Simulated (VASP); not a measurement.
Set up this calculation in VASP 6.6.1, as the native input.

```yaml
Task: single point
Functional: LDA
Potentials_or_basis: VASP PAW LDA potentials, release 64 (Cs_sv, Ge_d, Br)
Cutoff: 520 eV
k_mesh: 3 × 3 × 3
Occupations: fermi-dirac, width 0.01 eV
Spin: no spin polarisation
Dipole_correction: no
Further_INCAR_settings: ALGO = Normal; EDIFF = 1e-07; NBANDS = 30
```

The structure of CsGeBr3 lies in POSCAR:

```
CsGeBr3
1.0
    5.5333271400      0.0000000000      0.0000000000
    0.0000000000      5.5333271400      0.0000000000
    0.0000000000      0.0000000000      5.5333271400
Cs Ge Br
1 1 3
Direct
    0.0000000000      0.0000000000      0.0000000000
    0.5000000000      0.5000000000      0.5000000000
    0.5000000000      0.5000000000      0.0000000000
    0.5000000000      0.0000000000      0.5000000000
    0.0000000000      0.5000000000      0.5000000000
```

The cell comes from a database or a generator and needn't be the stable form of this composition.

These files were run (other wordings do the same):

INCAR

```
SYSTEM = CsGeBr3
PREC = Accurate ; ENCUT = 520
EDIFF = 1E-7 ; ISMEAR = -1
SIGMA = 0.01 ; LREAL = .False.
LASPH = .True. ; NELM = 60
ALGO = Normal ; ISIF = 2
LWAVE = .False. ; LCHARG = .False.
GGA = CA ; NBANDS = 30
```

KPOINTS

```
Automatic mesh
0
Gamma
  3 3 3
  0 0 0
```

Potentials or basis: VASP PAW LDA potentials, release 64 (Cs_sv, Ge_d, Br).

Command:

```sh
$ cat potpaw_LDA.64/Cs_sv/POTCAR potpaw_LDA.64/Ge_d/POTCAR potpaw_LDA.64/Br/POTCAR > POTCAR
$ mpirun -np 1 vasp_std > vasp.out
```

Results of the run:

| Quantity | Value |
| --- | --- |
| Pressure | -2.6 GPa |
| Band gap on the k mesh | 3.54 eV, direct |

Caveat: spin-orbit coupling is left out, which moves the levels of the heavy elements; an odd mesh through Γ misses points on the zone boundary, where band edges often lie.

It took 24 s on 1 thread of Intel(R) Xeon(R) Platinum 8559C (Emerald Rapids), on a shared host, peak memory 0.21 GiB.
